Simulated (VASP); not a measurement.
# TeAs (I4/mmm) in VASP: a series of runs, part 2 of 2

VASP 6.6.1.

## Step 3: Single point, PBEsol+D3(BJ) (strain -0.025 along x and y, +0.050 along z)

File INCAR:

```
PREC = Accurate
ENCUT = 500
EDIFF = 1E-6
ISMEAR = 0
SIGMA = 0.15
LREAL = F
LASPH = T
NELM = 120
ALGO = Normal
ISIF = 2
LWAVE = F
LCHARG = F
GGA = PS
IVDW = 12
NBANDS = 12
GGA_COMPAT = F
```

File KPOINTS:

```
Automatic mesh
0
Gamma
  14 14 14
```

File POSCAR:

```
TeAs
1.0
    0.0000000000      2.8934753250      3.1160503500
    2.8934753250      0.0000000000      3.1160503500
    2.8934753250      2.8934753250      0.0000000000
Te As
1 1
Direct
    0.5000000000      0.5000000000      0.5000000000
    0.0000000000      0.0000000000      0.0000000000
```

Potentials or basis: VASP PAW PBE potentials, release 64 (Te, As).

Started as:

```
$ cat potpaw_PBE.64/Te/POTCAR potpaw_PBE.64/As/POTCAR > POTCAR
$ mpirun -np 1 vasp_std > vasp.out
```

OUTCAR:

```text
PREC = Accurate
   ENCUT = 500
   EDIFF = 1E-6
   ISMEAR = 0
   LREAL = F
   LASPH = T
   NELM = 120
   ISIF = 2
   GGA = PS
   IVDW = 12
 IVDW          = 12

 ion  position               nearest neighbor table
   1  0.500  0.500  0.500-   2 2.89   2 2.89   2 2.89   2 2.89   2 3.12   2 3.12
   2  0.000  0.000  0.000-   1 2.89   1 2.89   1 2.89   1 2.89   1 3.12   1 3.12

  LATTYP: Found a body centered tetragonal cell.
 ALAT       =     4.0919920470
 C/A-ratio  =     1.5229992210

  Lattice vectors:

 A1 = (  -2.8934753250,   0.0000000000,   3.1160503500)
 A2 = (   2.8934753250,   0.0000000000,   3.1160503500)
 A3 = (   0.0000000000,   2.8934753250,  -3.1160503500)

Analysis of symmetry for initial positions (statically):
=====================================================================
 Subroutine PRICEL returns:
 Original cell was already a primitive cell.

 Routine SETGRP: Setting up the symmetry group for a
 body centered tetragonal supercell.

 Subroutine GETGRP returns: Found 16 space group operations
 (whereof 16 operations were pure point group operations)
 out of a pool of 16 trial point group operations.

The static configuration has the point symmetry D_4h.

Analysis of symmetry for dynamics (positions and initial velocities):
=====================================================================
 Subroutine PRICEL returns:
 Original cell was already a primitive cell.

 Routine SETGRP: Setting up the symmetry group for a
 body centered tetragonal supercell.

 Subroutine GETGRP returns: Found 16 space group operations
 (whereof 16 operations were pure point group operations)
 out of a pool of 16 trial point group operations.

The dynamic configuration has the point symmetry D_4h.

 Subroutine INISYM returns: Found 16 space group operations
 (whereof 16 operations are pure point group operations),
 and found     1 'primitive' translations

----------------------------------------------------------------------------------------

                                     Primitive cell

[... 120 lines left out ...]
   LRPA    =     F    only Hartree local field effects (RPA)
 non-spin polarized calculation
 Gauss-broadening in eV      SIGMA  =   0.15
  energy-cutoff  :      500.00
  volume of cell :       52.18
 maximum number of plane-waves:      1356
   NGX = 15   NGY = 15   NGZ = 15

 number of electron      11.0000001 magnetization

 Free energy of the ion-electron system (eV)
  ---------------------------------------------------
  ext. energy  EPLUGINS =         0.00000000
  ---------------------------------------------------
  free energy    TOTEN  =        -8.42877230 eV

  energy without entropy =       -8.41686432  energy(sigma->0) =       -8.42281831

 E-fermi :   6.2368     XC(G=0):  -9.9195

 val. band max:        6.2354786988   @ k =  -0.2143   0.3571   0.1429
 cond. band min:       6.2541185080   @ k =   0.5000   0.0000   0.1429
 fundamental gap:      0.0186398093
 Fermi energy:         6.2368247846

 k-point     1 :       0.0000    0.0000    0.0000
  band No.  band energies     occupation
      1      -7.9875      2.00000
      2      -0.6956      2.00000
      3       3.3365      2.00000
      4       3.3365      2.00000
      5       4.5117      2.00000
      6       7.3358      0.00000
      7       9.2781      0.00000
      8       9.2781      0.00000
      9      10.7544      0.00000
     10      11.4737      0.00000
     11      11.4737      0.00000
     12      12.2719      0.00000
[... 331 lines left out ...]
 k-point    24 :       0.2857    0.1429    0.0000
  band No.  band energies     occupation
      1      -7.3032      2.00000
      2      -2.1932      2.00000
      3       2.8977      2.00000
      4       3.0856      2.00000
      5       3.7271      2.00000
      6       6.4927      0.01583
      7       8.7330      0.00000
      8       8.9251      0.00000
      9      10.1620      0.00000
     10      13.3096      0.00000
     11      13.5696      0.00000
     12      15.4684      0.00000

 [... further k-points ...]

------------------------ aborting loop because EDIFF is reached ----------------------------------------

 Edisp (eV)   -0.81836

 E8    (eV) :    -0.5429

  FORCE on cell =-STRESS in cart. coord.  units (eV):
  Direction    XX          YY          ZZ          XY          YZ          ZX
  --------------------------------------------------------------------------------------
  -------------------------------------------------------------------------------------
  Total      -0.76375    -0.76375    -3.00073     0.00000    -0.00000     0.00000
  in kB     -23.45258   -23.45258   -92.14329     0.00000    -0.00000     0.00000
  external pressure =      -46.35 kB  Pullay stress =        0.00 kB

 VOLUME and BASIS-vectors are now :
 -----------------------------------------------------------------------------
  energy-cutoff  :      500.00
  volume of cell :       52.18
      direct lattice vectors                 reciprocal lattice vectors
     0.000000000  2.893475325  3.116050350    -0.172802580  0.172802580  0.160459538
     2.893475325  0.000000000  3.116050350     0.172802580 -0.172802580  0.160459538
     2.893475325  2.893475325  0.000000000     0.172802580  0.172802580 -0.160459538

 POSITION                                       TOTAL-FORCE (eV/Angst)
 -----------------------------------------------------------------------------------
      2.89348      2.89348      3.11605         0.000000     -0.000000      0.000000
      0.00000      0.00000      0.00000        -0.000000      0.000000     -0.000000
 -----------------------------------------------------------------------------------
    total drift:                                0.000000     -0.000000     -0.000000

  FREE ENERGIE OF THE ION-ELECTRON SYSTEM (eV)
  ---------------------------------------------------
  free  energy   TOTEN  =        -9.2471308637 eV

  energy  without entropy=       -9.2352228849  energy(sigma->0) =       -9.24117687
```

Run time: 60 s. Hardware: 1 thread of Intel Xeon (Emerald Rapids), shared host; peak memory 0.31 GiB.

What came out:

* Free energy: -9.2471 eV
* Pressure: -4.6 GPa
* Band gap on the k mesh: zero (an odd number of electrons rules out a gap without spin polarisation)
* Dispersion energy per atom: -0.409 eV

Caveat: the cell differs from its parent crystal (strain -0.025 along x and y, +0.050 along z); the stress differs along the axes, from -9 to -2 GPa; the PAW data sets were made with another functional, which shifts forces and pressure a little; spin-orbit coupling is left out, which moves the levels of the heavy elements; an odd number of electrons without spin polarisation forces a metal; a magnetic or distorted state may lie lower.

## Step 4: Single point, PBEsol+D3(BJ) (strain -0.050 along x and y, +0.050 along z)

File INCAR:

```
SYSTEM = TeAs
ALGO = Normal
EDIFF = 1E-6
ENCUT = 500
GGA = PS
GGA_COMPAT = .FALSE.
ISIF = 2
ISMEAR = 0
IVDW = 12
LASPH = .TRUE.
LCHARG = .FALSE.
LREAL = .FALSE.
LWAVE = .FALSE.
NBANDS = 12
NELM = 120
PREC = Accurate
SIGMA = 0.15
```

File KPOINTS:

```
k-points
0
G
  14 14 14
  0 0 0
```

File POSCAR:

```
TeAs
1.0
    0.0000000000      2.8192836500      3.1160503500
    2.8192836500      0.0000000000      3.1160503500
    2.8192836500      2.8192836500      0.0000000000
Te As
1 1
Direct
    0.5000000000      0.5000000000      0.5000000000
    0.0000000000      0.0000000000      0.0000000000
```

Potentials or basis: VASP PAW PBE potentials, release 64 (Te, As).

Started as:

```
$ cat potpaw_PBE.64/Te/POTCAR potpaw_PBE.64/As/POTCAR > POTCAR
$ mpirun -np 1 vasp_std > vasp.out
```

OUTCAR:

```text
SYSTEM = TeAs
   EDIFF = 1E-6
   ENCUT = 500
   GGA = PS
   ISIF = 2
   ISMEAR = 0
   IVDW = 12
   LASPH = .TRUE.
   LREAL = .FALSE.
   NELM = 120
   PREC = Accurate
 IVDW          = 12

 ion  position               nearest neighbor table
   1  0.500  0.500  0.500-   2 2.82   2 2.82   2 2.82   2 2.82   2 3.12   2 3.12
   2  0.000  0.000  0.000-   1 2.82   1 2.82   1 2.82   1 2.82   1 3.12   1 3.12

  LATTYP: Found a body centered tetragonal cell.
 ALAT       =     3.9870691740
 C/A-ratio  =     1.5630781479

  Lattice vectors:

 A1 = (  -2.8192836500,   0.0000000000,   3.1160503500)
[... 547 lines left out ...]

 Edisp (eV)   -0.86279

 E8    (eV) :    -0.5723

  FORCE on cell =-STRESS in cart. coord.  units (eV):
  Direction    XX          YY          ZZ          XY          YZ          ZX
  --------------------------------------------------------------------------------------
  -------------------------------------------------------------------------------------
  Total       0.87031     0.87031    -2.52287     0.00000    -0.00000     0.00000
  in kB      28.14961    28.14961   -81.60070     0.00000    -0.00000     0.00000
  external pressure =       -8.43 kB  Pullay stress =        0.00 kB

 VOLUME and BASIS-vectors are now :
 -----------------------------------------------------------------------------
  energy-cutoff  :      500.00
  volume of cell :       49.53
      direct lattice vectors                 reciprocal lattice vectors
     0.000000000  2.819283650  3.116050350    -0.177350016  0.177350016  0.160459538
     2.819283650  0.000000000  3.116050350     0.177350016 -0.177350016  0.160459538
     2.819283650  2.819283650  0.000000000     0.177350016  0.177350016 -0.160459538

 POSITION                                       TOTAL-FORCE (eV/Angst)
 -----------------------------------------------------------------------------------
      2.81928      2.81928      3.11605         0.000000      0.000000     -0.000000
      0.00000      0.00000      0.00000        -0.000000     -0.000000      0.000000
 -----------------------------------------------------------------------------------
    total drift:                                0.000000     -0.000000     -0.000000

  FREE ENERGIE OF THE ION-ELECTRON SYSTEM (eV)
  ---------------------------------------------------
  free  energy   TOTEN  =        -9.2456363096 eV

  energy  without entropy=       -9.2341530539  energy(sigma->0) =       -9.23989468
```

Run time: 2.1 min. Hardware: 1 thread of Intel Xeon 8481C, shared host; peak memory 0.3 GiB.

What came out:

```yaml
Free_energy: -9.2456 eV
Pressure: -0.8 GPa
Band_gap_on_the_k_mesh: zero (an odd number of electrons rules out a gap without spin polarisation)
Dispersion_energy_per_atom: -0.431 eV
```

Caveat: the cell differs from its parent crystal (strain -0.050 along x and y, +0.050 along z); the stress differs along the axes, from -8 to 3 GPa; the PAW data sets were made with another functional, which shifts forces and pressure a little; spin-orbit coupling is left out, which moves the levels of the heavy elements; an odd number of electrons without spin polarisation forces a metal; a magnetic or distorted state may lie lower.

## Step 5: Overview

```tsv
cell	gap on the mesh (eV)	pressure (GPa)
a = 4.147, b = 4.147, c = 4.302 Å, angles 58.8, 58.8, 62.5°, 2 atoms	none	-4.6
a = 4.252, b = 4.252, c = 4.092 Å, angles 61.2, 61.2, 57.5°, 2 atoms	none	-4.6
a = 4.202, b = 4.202, c = 3.987 Å, angles 61.7, 61.7, 56.6°, 2 atoms	none	-0.8
```

Alike in all rows: task single point; level PBEsol+D3(BJ); potentials or basis VASP PAW PBE potentials, release 64 (Te, As); no spin polarisation; k mesh 14 × 14 × 14; cutoff (eV) 500; smearing gaussian 0.15 eV.

Caveats: the PAW data sets were made with another functional, which shifts forces and pressure a little; spin-orbit coupling is left out, which moves the levels of the heavy elements; an odd number of electrons without spin polarisation forces a metal; a magnetic or distorted state may lie lower; the stress differs along the axes, from -8 to 2 GPa (at least some runs); the stress differs along the axes, from -9 to -2 GPa (at least some runs); the stress differs along the axes, from -8 to 3 GPa (at least some runs).

Absolute energies hang on the potentials; compare differences alone.

The gap in the log of VASP goes by the Fermi energy; the results here count the filled bands.